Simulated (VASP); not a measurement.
# HfRu (Pm-3m) in VASP: further runs, part 2 of 2

VASP 6.6.1.

**3. Single point, PBEsol**

This run uses another cell than the first one, of 17.91 Å³/atom, 1.019 times its volume.

The input, INCAR:

```
ALGO = Normal
EDIFF = 1E-6
ENCUT = 520
GGA = PS
ISIF = 2
ISMEAR = 0
LASPH = T
LCHARG = T
LELF = T
LREAL = F
LVHAR = T
LWAVE = F
NBANDS = 19
NELM = 80
PREC = Accurate
SIGMA = 0.1
```

The input, KPOINTS:

```
k-points
0
Gamma
  7 7 7
```

The input, POSCAR:

```
HfRu
1.0
    3.2964082549      0.0000000000      0.0000000000
    0.0000000000      3.2964082549      0.0000000000
    0.0000000000      0.0000000000      3.2964082549
Hf Ru
1 1
Direct
    0.0000000000      0.0000000000      0.0000000000
    0.5000000000      0.5000000000      0.5000000000
```

Potentials or basis: VASP PAW PBE potentials, release 64 (Hf_pv, Ru_pv).

The run is started by

```console
$ cat potpaw_PBE.64/Hf_pv/POTCAR potpaw_PBE.64/Ru_pv/POTCAR > POTCAR
$ mpirun -np 1 vasp_std > vasp.out
```

OUTCAR:

```text
EDIFF = 1E-6
   ENCUT = 520
   GGA = PS
   ISIF = 2
   ISMEAR = 0
   LASPH = T
   LREAL = F
   NELM = 80
   PREC = Accurate

 ion  position               nearest neighbor table
   1  0.000  0.000  0.000-   2 2.85   2 2.85   2 2.85   2 2.85   2 2.85   2 2.85   2 2.85   2 2.85

   2  0.500  0.500  0.500-   1 2.85   1 2.85   1 2.85   1 2.85   1 2.85   1 2.85   1 2.85   1 2.85

  LATTYP: Found a simple cubic cell.
 ALAT       =     3.2964082549

  Lattice vectors:

 A1 = (   3.2964082549,   0.0000000000,   0.0000000000)
 A2 = (   0.0000000000,   3.2964082549,   0.0000000000)
 A3 = (   0.0000000000,   0.0000000000,   3.2964082549)

Analysis of symmetry for initial positions (statically):
=====================================================================
 Subroutine PRICEL returns:
 Original cell was already a primitive cell.

 Routine SETGRP: Setting up the symmetry group for a
 simple cubic supercell.

 Subroutine GETGRP returns: Found 48 space group operations
 (whereof 48 operations were pure point group operations)
 out of a pool of 48 trial point group operations.

The static configuration has the point symmetry O_h .

Analysis of symmetry for dynamics (positions and initial velocities):
=====================================================================
 Subroutine PRICEL returns:
 Original cell was already a primitive cell.

 Routine SETGRP: Setting up the symmetry group for a
 simple cubic supercell.

 Subroutine GETGRP returns: Found 48 space group operations
 (whereof 48 operations were pure point group operations)
 out of a pool of 48 trial point group operations.

The dynamic configuration has the point symmetry O_h .

 Subroutine INISYM returns: Found 48 space group operations
 (whereof 48 operations are pure point group operations),
 and found     1 'primitive' translations

----------------------------------------------------------------------------------------

                                     Primitive cell

  volume of cell :      35.8198

  direct lattice vectors                    reciprocal lattice vectors
     3.296408255  0.000000000  0.000000000     0.303360483  0.000000000  0.000000000
     0.000000000  3.296408255  0.000000000     0.000000000  0.303360483  0.000000000
     0.000000000  0.000000000  3.296408255     0.000000000  0.000000000  0.303360483

  length of vectors
     3.296408255  3.296408255  3.296408255     0.303360483  0.303360483  0.303360483

  position of ions in fractional coordinates (direct lattice)
     0.000000000  0.000000000  0.000000000
     0.500000000  0.500000000  0.500000000

  ion indices of the primitive-cell ions
   primitive index   ion index
                 1           1
                 2           2

----------------------------------------------------------------------------------------

 KPOINTS: k-points

Automatic generation of k-mesh.
 Grid dimensions read from file:
 generate k-points for:    7    7    7

 Generating k-lattice:

  Cartesian coordinates                     Fractional coordinates (reciprocal lattice)
     0.043337212  0.000000000  0.000000000     0.142857143  0.000000000  0.000000000
     0.000000000  0.043337212  0.000000000     0.000000000  0.142857143  0.000000000
     0.000000000  0.000000000  0.043337212     0.000000000  0.000000000  0.142857143

  Length of vectors
     0.043337212  0.043337212  0.043337212

  Shift w.r.t. Gamma in fractional coordinates (k-lattice)
     0.000000000  0.000000000  0.000000000

 Subroutine IBZKPT returns following result:
 ===========================================

 Found     20 irreducible k-points:

 Following reciprocal coordinates:
            Coordinates               Weight
  0.000000  0.000000  0.000000      1.000000
  0.142857  0.000000  0.000000      6.000000
  0.285714  0.000000  0.000000      6.000000
  0.428571  0.000000  0.000000      6.000000
  0.142857  0.142857  0.000000     12.000000
  0.285714  0.142857  0.000000     24.000000
[... 12 lines left out ...]
  0.428571  0.428571  0.285714     24.000000
  0.428571  0.428571  0.428571      8.000000
   k-points           NKPTS =     20   k-points in BZ     NKDIM =     20   number of bands    NBANDS=     19
   number of dos      NEDOS =    301   number of ions     NIONS =      2
   total plane-waves  NPLWV =  21952
   dimension x,y,z NGX =    28 NGY =   28 NGZ =   28
   dimension x,y,z NGXF=    56 NGYF=   56 NGZF=   56
   ions per type =               1   1
   NGX,Y,Z   is equivalent  to a cutoff of  14.12, 14.12, 14.12 a.u.
   NGXF,Y,Z  is equivalent  to a cutoff of  28.24, 28.24, 28.24 a.u.
 SYSTEM =  unknown system
   PREC   = accura    normal or accurate (medium, high low for compatibility)
   ISTART =      0    job   : 0-new  1-cont  2-samecut
   ICHARG =      2    charge: 1-file 2-atom 10-const
   ISPIN  =      1    spin polarized calculation?
   LNONCOLLINEAR =      F non collinear calculations
   LSORBIT =      F    spin-orbit coupling
   LASPH  =      T    aspherical Exc in radial PAW
   ENCUT  =  520.0 eV  38.22 Ry    6.18 a.u.   6.13  6.13  6.13*2*pi/ulx,y,z
   NELM   =     80;   NELMIN=  2; NELMDL= -5     # of ELM steps
   EDIFF  = 0.1E-05   stopping-criterion for ELM
   LREAL  =      F    real-space projection
   EDIFFG = 0.1E-04   stopping-criterion for IOM
   NSW    =      0    number of steps for IOM
   IBRION =     -1    ionic relax: 0-MD 1-quasi-New 2-CG
   NFREE  =      0    steps in history (QN), initial steepest desc. (CG)
   ISIF   =      2    stress and relaxation
   ISYM   =      2    0-nonsym 1-usesym 2-fastsym
   POTIM  = 0.5000    time-step for ionic-motion
   TEBEG  =    0.0;   TEEND  =   0.0 temperature during run
   PSTRESS=    0.0 pullay stress
   NELECT =      24.0000    total number of electrons
   NUPDOWN=      -1.0000    fix difference up-down
   EMIN   =  10.00;   EMAX   =-10.00  energy-range for DOS
   EFERMI =   0.00;   METHOD = LEGACY
   ISMEAR =     0;   SIGMA  =   0.10  broadening in eV -4-tet -1-fermi 0-gaus
   EFERMI_NEDOS =   21; number of points for ismear=-14 and -15
   IALGO  =     38    algorithm
   IMIX   =      4    mixing-type and parameters
     AMIX     =   0.40;   BMIX     =  1.00
     AMIX_MAG =   1.60;   BMIX_MAG =  1.00
  volume/ion in A,a.u.               =      17.91       120.86
  Fermi-wavevector in a.u.,A,eV,Ry     =   1.432532  2.707092 27.921157  2.052147
  Thomas-Fermi vector in A             =   2.552149
   LORBIT       =      0    0 simple, 1 ext, 2 COOP (PROOUT), +10 PAW based schemes
   GGA     = PS    functional components
   LHFCALC =     F    Hartree Fock is set to
   AEXX    =    0.0000 exact exchange contribution
   IVDW    =     0    specifies the selected vdW correction
   LEPSILON=     F    determine dielectric tensor
   LRPA    =     F    only Hartree local field effects (RPA)
 non-spin polarized calculation
 Gauss-broadening in eV      SIGMA  =   0.10
  energy-cutoff  :      520.00
  volume of cell :       35.82
 maximum number of plane-waves:       974
 NGX is ok and might be reduce to    28
   NGX = 13   NGY = 13   NGZ = 13

 number of electron      23.9999997 magnetization

 Free energy of the ion-electron system (eV)
  ---------------------------------------------------
  ext. energy  EPLUGINS =         0.00000000
  ---------------------------------------------------
  free energy    TOTEN  =       -22.11551570 eV

  energy without entropy =      -22.11352277  energy(sigma->0) =      -22.11451924

 E-fermi :   7.7210     XC(G=0): -12.5419

 val. band max:        7.3514413544   @ k =   0.4286   0.4286   0.1429
 cond. band min:       7.7212217850   @ k =   0.4286   0.4286   0.0000
 fundamental gap:      0.3697804306
 Fermi energy:         7.7210281714

 k-point     1 :       0.0000    0.0000    0.0000
  band No.  band energies     occupation
      1     -34.7319      2.00000
      2     -34.7319      2.00000
      3     -34.7319      2.00000
      4     -22.8941      2.00000
      5     -22.8941      2.00000
      6     -22.8941      2.00000
[... 11 lines left out ...]
     18      15.7209      0.00000
     19      15.7209      0.00000
[... 397 lines left out ...]
 k-point    20 :       0.4286    0.4286    0.4286
  band No.  band energies     occupation
      1     -34.7832      2.00000
      2     -34.7823      2.00000
      3     -34.7823      2.00000
      4     -23.1361      2.00000
      5     -23.1361      2.00000
      6     -23.1326      2.00000
[... 11 lines left out ...]
     18      15.1923      0.00000
     19      17.3785      0.00000

------------------------ aborting loop because EDIFF is reached ----------------------------------------

  FORCE on cell =-STRESS in cart. coord.  units (eV):
  Direction    XX          YY          ZZ          XY          YZ          ZX
  --------------------------------------------------------------------------------------
  -------------------------------------------------------------------------------------
  Total       -3.4042519     -3.4042519     -3.4042519      0.0000000      0.0000000      0.0000000
  in kB     -152.2682267   -152.2682267   -152.2682267      0.0000000      0.0000000      0.0000000
  external PRESSURE =    -152.2682267 kB  Pullay stress =       0.0000000 kB

 VOLUME and BASIS-vectors are now :
 -----------------------------------------------------------------------------
  energy-cutoff  :      520.00
  volume of cell :       35.82
      direct lattice vectors                 reciprocal lattice vectors
     3.296408255  0.000000000  0.000000000     0.303360483  0.000000000  0.000000000
     0.000000000  3.296408255  0.000000000     0.000000000  0.303360483  0.000000000
     0.000000000  0.000000000  3.296408255     0.000000000  0.000000000  0.303360483

 POSITION                                       TOTAL-FORCE (eV/Angst)
 -----------------------------------------------------------------------------------
      0.00000      0.00000      0.00000         0.000000      0.000000      0.000000
      1.64820      1.64820      1.64820         0.000000      0.000000      0.000000
 -----------------------------------------------------------------------------------
    total drift:                                0.000000      0.000000      0.000000

  FREE ENERGIE OF THE ION-ELECTRON SYSTEM (eV)
  ---------------------------------------------------
  free  energy   TOTEN  =       -22.1155157027 eV

  energy  without entropy=      -22.1135227735  energy(sigma->0) =      -22.11451924
```

stdout:

```text
POSCAR found type information on POSCAR HfRu
 POSCAR found :  2 types and       2 ions
 scaLAPACK will be used
 -----------------------------------------------------------------------------
|                                                                             |
|                                                                             |
|     You enforced a specific xc type in the INCAR file but a different       |
|     I HOPE YOU KNOW WHAT YOU ARE DOING!                                     |
|                                                                             |
 -----------------------------------------------------------------------------

 LDA part: xc-table for (Slater+PW92), standard interpolation
 POSCAR, INCAR and KPOINTS ok, starting setup
 FFT: planning ... GRIDC
 FFT: planning ... GRID_SOFT
 FFT: planning ... GRID
 WAVECAR not read
 entering main loop
```

Wall time 7.2 s (1 thread of Intel Xeon 6975P-C (Granite Rapids), shared host); peak memory 0.16 GiB.

Results:

| Item | Value |
| --- | --- |
| Free energy | -22.1155 eV |
| Pressure | -15.2 GPa |
| Band gap on the k mesh | none (metal or under the smearing width) |

Levels at points of the mesh, in eV from the Fermi level:
| k point | band 9 | band 10 | band 11 | band 12 | band 13 | band 14 | band 15 | band 16 |
| --- | --- | --- | --- | --- | --- | --- | --- | --- |
| (0.00, 0.00, 0.00) | -4.52 | -1.47 | -1.47 | -1.47 | 2.00 | 2.00 | 5.31 | 5.31 |

Caveat: so large a pressure means that the cell lies far from this level's equilibrium, or that cutoff or potentials fall short; the potentials were made for another functional, which shifts forces and pressure. Spin-orbit coupling is left out, which matters for the levels of Hf.
